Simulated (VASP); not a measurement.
# MnAs: magnetic orders

Wanted: the lowest of several collinear orders of MnAs. The start is a cell from a database of measured crystal structures.

Calculated with VASP 6.6.1; LDA, DFT+U (Mn d 3 eV), spin-polarised, from parallel moments; plane waves and PAW (As, Mn), in the first sound run; inputs show where later runs differ.

Report form: the programs' logs are mostly left out.

The database entry behind the starting cell differs from later determinations by our own check (0.1 to 0.3 % short, probably kX units), so it need not match the best structure at ambient conditions.

## 1. Set-up

Symmetry: P6_3/mmc, No. 194, hexagonal system. Conventional cell: a = 3.710 Å, b = 3.710 Å, c = 5.691 Å, α = 90.00°, β = 90.00°, γ = 120.00°. Nearest to As lie 6 Mn at 2.57 Å. Mn has 6 As at 2.57 Å and 2 Mn at 2.85 Å nearest. Farther neighbours are not listed.

As a file:

```xyz
8
Lattice="7.4200 0.0000 0.0000 -1.8550 3.2130 0.0000 0.0000 0.0000 5.6910" Properties=species:S:1:pos:R:3 pbc="T T T"
As    1.8550    1.0710    4.2683
As    5.5650    1.0710    4.2683
As    0.0000    2.1420    1.4227
As    3.7100    2.1420    1.4227
Mn    0.0000    0.0000    2.8455
Mn    3.7100    0.0000    2.8455
Mn    0.0000    0.0000    0.0000
Mn    3.7100    0.0000    0.0000
```

## 2. Magnetic order, start order fm, signs ++++

Each run starts from other signs of the moments at the same geometry and cutoff; gentle mixing helps it keep them. Any wave vector in a name is a fraction of the reciprocal vectors of the first cell as typed.

INCAR

```
SYSTEM = MnAs
PREC = Accurate
ENCUT = 350
EDIFF = 1E-06
NELM = 150
ISMEAR = 0
SIGMA = 0.05
LREAL = .FALSE.
ALGO = Normal
GGA = CA
NBANDS = 38
ISPIN = 2
MAGMOM = 0 0 0 0 4 4 4 4
LDAU = .TRUE.
LDAUTYPE = 2
LDAUL = -1 2
LDAUU = 0 3
LDAUJ = 0 0
LDAUPRINT = 1
LASPH = .TRUE.
LMAXMIX = 4
LORBIT = 11
LWAVE = .FALSE.
LCHARG = .TRUE.
AMIX = 0.2
BMIX = 1E-04
AMIX_MAG = 0.8
BMIX_MAG = 1E-04
```

POSCAR

```
MnAs
1.0
    7.4200000000      0.0000000000      0.0000000000
   -1.8550000000      3.2129542480      0.0000000000
    0.0000000000      0.0000000000      5.6910000000
As Mn
4 4
Direct
    0.3333333334      0.3333333333      0.7500000000
    0.8333333333      0.3333333333      0.7500000000
    0.1666666666      0.6666666667      0.2500000000
    0.6666666666      0.6666666667      0.2500000000
    0.0000000000      0.0000000000      0.5000000000
    0.5000000000      0.0000000000      0.5000000000
    0.0000000000      0.0000000000      0.0000000000
    0.5000000000      0.0000000000      0.0000000000
```

KPOINTS

```
Automatic mesh
0
Gamma
5 5 3
0 0 0
```

Potentials, in the order of the species: As and Mn (LDA family, release 64).

Launch:

```bash
> mpirun -np 1 vasp_std
```

The job ended after 71 s (1 MPI rank of AMD EPYC 9R45, shared host; peak memory 0.19 GiB).

The magnetic state follows from one typed start and may not be the lowest. The k-mesh is coarse for a metal. A U on the itinerant d states of such a compound is hard to justify; it moves the bands at the Fermi level and favours large moments. The data set Mn keeps the semicore shell frozen, which is cheaper and a little less accurate.

Numbers from this step:

| Quantity | Value |
| --- | --- |
| electronic cycles | 16 |
| electrons | 48 |
| free energy (TOTEN) | -54.0897 eV |
| energy at zero smearing | -54.0886 eV |
| Fermi energy | 5.832 eV |
| moment of the cell, from the last line of the log | 14.88 μB |
| labelled metallic, from the levels on this mesh | yes |

Spin moment in the PAW sphere by atom:

| atom | spin moment in the PAW sphere (μB) |
| --- | --- |
| As1 | -0.16 |
| As2 | -0.16 |
| As3 | -0.16 |
| As4 | -0.16 |
| Mn5 | 3.83 |
| Mn6 | 3.83 |
| Mn7 | 3.83 |
| Mn8 | 3.83 |

Spin density in the ac plane at fractional y = 0.000, with atoms of Mn within 0.2 Å of it.

Values in e/Å³, 9 rows by 16 columns, each cell a mean:
```
2.4 0.8 0.1 0.0 0.0 0.0 0.3 1.7 2.4 0.8 0.1 0.0 0.0 0.0 0.3 1.7
0.1 0.1 0.0 0.0 0.0 0.0 0.0 0.1 0.1 0.1 0.0 0.0 0.0 0.0 0.0 0.1
0.1 0.0 0.0 0.0 0.0 0.0 0.0 0.1 0.1 0.0 0.0 0.0 0.0 0.0 0.0 0.1
1.7 0.5 0.1 0.0 0.0 0.0 0.2 1.2 1.7 0.5 0.1 0.0 0.0 0.0 0.2 1.2
3.9 1.3 0.1 0.0 0.0 0.1 0.5 2.8 3.9 1.3 0.1 0.0 0.0 0.1 0.5 2.8
0.8 0.3 0.0 0.0 0.0 0.0 0.1 0.6 0.8 0.3 0.0 0.0 0.0 0.0 0.1 0.6
0.0 0.0 0.0 0.0 0.0 0.0 0.0 0.0 0.0 0.0 0.0 0.0 0.0 0.0 0.0 0.0
0.4 0.1 0.0 0.0 0.0 0.0 0.1 0.3 0.4 0.1 0.0 0.0 0.0 0.0 0.1 0.3
3.5 1.1 0.1 0.0 0.0 0.0 0.5 2.5 3.5 1.1 0.1 0.0 0.0 0.0 0.5 2.5
```
Columns run along a (7.4 Å), rows up along c (5.7 Å). Atoms in or near the plane, at fractional coordinates: Mn at (0.00, 0.50), Mn at (0.50, 0.50), Mn at (0.00, 0.00), Mn at (0.50, 0.00).

Valence density in the ac plane at fractional y = 0.000, with atoms of Mn within 0.2 Å of it. It is the smooth field of the valence electrons, not physical close to the nuclei.

Ten even steps from '0' (0.1 e/Å³) to '9' (5.7 e/Å³), each cell a mean:
```
730000000376200000015
210000000121000000001
000000000000000000000
000000000000000000000
000000000000000000000
100000000010000000000
520000000254100000014
951000000497200000027
730000000376200000015
210000000121000000001
000000000000000000000
000000000000000000000
000000000000000000000
100000000010000000000
520000000254100000013
951000000497200000027
```
Columns run along a (7.4 Å), rows up along c (5.7 Å). Atoms in or near the plane, at fractional coordinates: Mn at (0.00, 0.50), Mn at (0.50, 0.50), Mn at (0.00, 0.00), Mn at (0.50, 0.00).

The largest moment at the end is 3.83 μB, and the moments of the cell sum to 14.88 μB.

## 3. Magnetic order, start order AFM 1, signs +-+-

This step: LDA, DFT+U (Mn d 3 eV), spin-polarised, from moments of both signs; plane waves and PAW (As, Mn) (VASP 6.6.1).

Changes to INCAR since step 2:

```diff
@@ -12,3 +12,3 @@
 ISPIN = 2
-MAGMOM = 0 0 0 0 4 4 4 4
+MAGMOM = 0 0 0 0 4 -4 4 -4
 LDAU = .TRUE.
```

POSCAR is that of step 2.

KPOINTS is that of step 2.

Launch:

```bash
> mpirun -np 1 vasp_std
```

Run time: 79 s. Hardware: 1 MPI rank; peak memory 0.19 GiB.

This step gave:

- electronic cycles: 15
- free energy (TOTEN): -53.4793 eV
- energy at zero smearing: -53.4762 eV
- Fermi energy: 5.675 eV

Spin moment in the PAW sphere by atom:

| atom | spin moment in the PAW sphere (μB) |
| --- | --- |
| As1 | 0.01 |
| As2 | -0.01 |
| As3 | -0.01 |
| As4 | 0.01 |
| Mn5 | 3.75 |
| Mn6 | -3.75 |
| Mn7 | 3.75 |
| Mn8 | -3.75 |

Spin density in the ac plane at fractional y = 0.000, with atoms of Mn within 0.2 Å of it.

Ten even steps from '_' (-4.4 e/Å³) to '@' (4.5 e/Å³), each cell a mean:
```
%%**++++==========--....--========++++++##
**++++++============--==============++++++
++++++================================++++
++==========++==========================++
++++==================================++++
++++++==============================++++++
##**++++==========--::::==========++++++##
@@##++++==========::__..--========++++**%%
%%**++++==========--....--========++++++##
**++++++============----============++++++
++++++================================++++
++==========================++==========++
++++==================================++++
++++++==============================++++++
##**++++==========--::::============++++**
@@##++++==========::____--========++++**%%
```
Columns run along a (7.4 Å), rows up along c (5.7 Å). Atoms in or near the plane, at fractional coordinates: Mn at (0.00, 0.50), Mn at (0.50, 0.50), Mn at (0.00, 0.00), Mn at (0.50, 0.00).

Valence density in the ac plane at fractional y = 0.000, with atoms of Mn within 0.2 Å of it. It is the smooth field of the valence electrons, not physical close to the nuclei.

Ten even steps from '_' (0.1 e/Å³) to '@' (5.7 e/Å³), each cell a mean:
```
##--______________--##**::____________..++
::..______________..::..________________..
__________________________________________
__________________________________________
__________________________________________
..__________________..____________________
++::______________::++==..____________..==
@@++..____________==@@##::____________::##
##--______________--##**::____________..++
::..______________..::..________________..
__________________________________________
__________________________________________
__________________________________________
..__________________..____________________
++::______________::++==..____________..--
@@++..____________==@@##::____________::##
```
Columns run along a (7.4 Å), rows up along c (5.7 Å). Atoms in or near the plane, at fractional coordinates: Mn at (0.00, 0.50), Mn at (0.50, 0.50), Mn at (0.00, 0.00), Mn at (0.50, 0.00).

The largest moment at the end is 3.75 μB, and the moments of the cell sum to 0.00 μB.

## 4. Magnetic order, start order AFM 2, signs ++--

Changes to INCAR since step 3:

```diff
@@ -12,3 +12,3 @@
 ISPIN = 2
-MAGMOM = 0 0 0 0 4 -4 4 -4
+MAGMOM = 0 0 0 0 4 4 -4 -4
 LDAU = .TRUE.
@@ -23,3 +23,3 @@
 LWAVE = .FALSE.
-LCHARG = .TRUE.
+LCHARG = .FALSE.
 AMIX = 0.2
```

POSCAR is that of step 3.

KPOINTS is that of step 3.

Launch:

```bash
> mpirun -np 1 vasp_std
```

It took 92 s on 1 MPI rank; peak memory 0.18 GiB.

The largest moment at the end is 3.77 μB, and the moments of the cell sum to 0.00 μB.

## 5. Magnetic order, start order AFM 3, signs +--+

Changes to INCAR since step 4:

```diff
@@ -12,3 +12,3 @@
 ISPIN = 2
-MAGMOM = 0 0 0 0 4 4 -4 -4
+MAGMOM = 0 0 0 0 4 -4 -4 4
 LDAU = .TRUE.
```

POSCAR is that of step 4.

KPOINTS is that of step 4.

Launch:

```bash
> mpirun -np 1 vasp_std
```

Wall time 91 s (1 MPI rank); peak memory 0.19 GiB.

Spin moment in the PAW sphere by atom:

| atom | spin moment in the PAW sphere (μB) |
| --- | --- |
| As1 | 0.00 |
| As2 | 0.00 |
| As3 | 0.00 |
| As4 | 0.00 |
| Mn5 | 3.80 |
| Mn6 | -3.80 |
| Mn7 | -3.80 |
| Mn8 | 3.80 |

The largest moment at the end is 3.80 μB, and the moments of the cell sum to 0.00 μB.

## 6. Magnetic order, start order ferri 4, signs +++-

Changes to INCAR since step 5:

```diff
@@ -12,3 +12,3 @@
 ISPIN = 2
-MAGMOM = 0 0 0 0 4 -4 -4 4
+MAGMOM = 0 0 0 0 4 4 4 -4
 LDAU = .TRUE.
```

POSCAR is that of step 5.

KPOINTS is that of step 5.

Launch:

```bash
> mpirun -np 1 vasp_std
```

Wall time 2.2 min (1 MPI rank); peak memory 0.2 GiB.

The largest moment at the end is 3.84 μB, and the moments of the cell sum to 7.16 μB.

## 7. Side by side

Times are for 1 MPI rank of AMD EPYC 9R45, shared host. The runs compared:

| no. | start order | energy at zero smearing less the lowest (eV) | moment of the cell, from the last line of the log (μB) | time | memory (GiB) |
| --- | --- | --- | --- | --- | --- |
| 1 | fm | 0 | 14.88 | 71 s | 0.19 |
| 2 | afm 1 | 0.6125 | 0 | 79 s | 0.19 |
| 3 | afm 2 | 0.5850 | 0 | 92 s | 0.18 |
| 4 | afm 3 | 0.4022 | 0 | 91 s | 0.19 |
| 5 | ferri 4 | 0.3918 | 7.155 | 2.2 min | 0.2 |

## 8. No spin polarisation

This step: LDA, DFT+U (Mn d 3 eV), no spin polarisation; plane waves and PAW (As, Mn) (VASP 6.6.1).

A run without spin shows what magnetism as such gains.

Changes to INCAR since step 6:

```diff
@@ -10,5 +10,3 @@
 GGA = CA
-NBANDS = 38
-ISPIN = 2
-MAGMOM = 0 0 0 0 4 4 4 -4
+NBANDS = 32
 LDAU = .TRUE.
```

POSCAR is that of step 6.

KPOINTS is that of step 6.

Launch:

```bash
> mpirun -np 1 vasp_std
```

It took 77 s on 1 MPI rank; peak memory 0.15 GiB.

This run has no spin polarisation, so a moment on Mn, if there is one, isn't seen. A U on the itinerant d states of such a compound is hard to justify; it moves the bands at the Fermi level.

Numbers from this step:

```
electronic cycles       : 33
free energy (TOTEN)     : -45.69 eV
energy at zero smearing : -45.68 eV
Fermi energy            : 4.946 eV
```

Energy at zero smearing: -45.68111 eV.

## 9. Summary

This step: collinear magnetic orders, LDA, DFT+U (Mn d 3 eV); plane waves and PAW (VASP 6.6.1).

Derived from the runs above.

This step gave:

```yaml
mean_moment_in_the_lowest_run: 3.826 μB
constant_fitted_for_the_nearest_pairs: -1.427 meV
```

Orders, by row:

| order | signs | energy above the lowest (meV/magnetic atom) | total moment (μB) | mean moment on carriers (μB) | gap on the mesh (eV) | signs at the end, of the atoms given a moment |
| --- | --- | --- | --- | --- | --- | --- |
| fm | ++++ | 0 | 14.88 | 3.826 | 0 | ++++ |
| afm 1 | +-+- | 153.1 | 0 | 3.745 | 0 | +-+- |
| afm 2 | ++-- | 146.2 | 0 | 3.765 | 0 | ++-- |
| afm 3 | +--+ | 100.6 | 0 | 3.8 | 0 | +--+ |
| ferri 4 | +++- | 97.94 | 7.155 | 3.794 | 0 | +++- |
| nm |  | 2102 | 0 | 0 | 0 | - |

E = E0 - sum over pairs, each once, of J e_i.e_j with unit vectors; J > 0 favours parallel moments; fitted to the orders that kept their signs. Exchange, by row:

| pair | distance, in the start or the relaxed cell (Å) | J (meV) |
| --- | --- | --- |
| Mn-Mn | 2.85 | -1.427 |
| Mn-Mn | 3.71 | 13.43 |
| Mn-Mn | 4.68 | 12.43 |

## 10. Magnetic order, other settings

This step: LDA, DFT+U (Mn d 3 eV), spin-polarised, from parallel moments; plane waves and PAW (As, Mn) (VASP 6.6.1).

The run is repeated with some settings moved, to see what they change.

INCAR

```
SYSTEM = MnAs
PREC = Accurate
ENCUT = 350
EDIFF = 1E-04
NELM = 120
ISMEAR = 0
SIGMA = 0.05
LREAL = .FALSE.
ALGO = Fast
GGA = CA
NBANDS = 46
ISPIN = 2
MAGMOM = 0 0 0 0 4 4 4 4
LDAU = .TRUE.
LDAUTYPE = 2
LDAUL = -1 2
LDAUU = 0 3
LDAUJ = 0 0
LDAUPRINT = 1
LASPH = .TRUE.
LMAXMIX = 4
LORBIT = 11
LWAVE = .FALSE.
LCHARG = .FALSE.
```

POSCAR is that of step 8.

KPOINTS

```
Automatic mesh
0
Monkhorst-Pack
5 5 3
0 0 0
```

Launch:

```bash
> mpirun -np 1 vasp_std
```

Run time: 71 s. Hardware: 1 MPI rank; peak memory 0.2 GiB.

Settings moved on purpose: EDIFF = 1E-04. The run ended without an error; the comparison shows what it cost.

Against the run that it repeats, NBANDS, ALGO and AMIX also differ.

The two runs compared:

| quantity | this run | the run it repeats | difference |
| --- | --- | --- | --- |
| energy at zero smearing (eV) | -54.089 | -54.089 | 2.1e-5 |
| free energy (TOTEN) (eV) | -54.090 | -54.090 | 1.9e-5 |
| Fermi energy (eV) | 5.8321 | 5.8324 | -3.0e-4 |
| moment of the cell, from the last line of the log (μB) | 14.879 | 14.882 | -0.00270 |
| electronic cycles | 13 | 16 | -3 |

The energy stays within 0.1 meV an atom.

## 11. Results

```json
{
  "mean moment in the lowest run": "3.83 μB",
  "constant fitted for the nearest pairs": "-1.43 meV"
}
```

What this shows: The lowest run started as fm and holds 3.83 μB on average over the atoms that were given a moment; the next state, from ferri 4, lies 97.9 meV a magnetic atom higher. It ends with the signs ++++ and a net moment of 14.88 μB a cell: the moments given at the start all parallel. The cell was not relaxed for each state; the pressures of the magnetic ones run from -2.8 to -1.1 GPa, which can move the order. The fit leaves 0.82 meV a magnetic atom unexplained; shells that turn over together are lumped into one constant. On this k mesh the moments and energy differences of a metal are not converged, and no denser mesh was tried, so the order found is tentative. No other collinear orders were tried, and their comparison leaves spin-orbit coupling out.

[Lines on the potential files, build, host, timing and source positions are cut from VASP's logs without a mark.]

[Logs are printed without paths, hosts, clocks, repeated set-up lines and the standing remarks that a program may print on its own settings, such as how far it seeks lower states.]

[Hosts, paths, dates, database ids (printed as entryN), source tags and the programs' standing remarks are cut or masked in the printed files.]

[In band tables of VASP the shares of atoms and orbitals are scaled to a sum of 1 inside the atoms' spheres.]

[Runs that stopped without an error message from VASP are left out.]
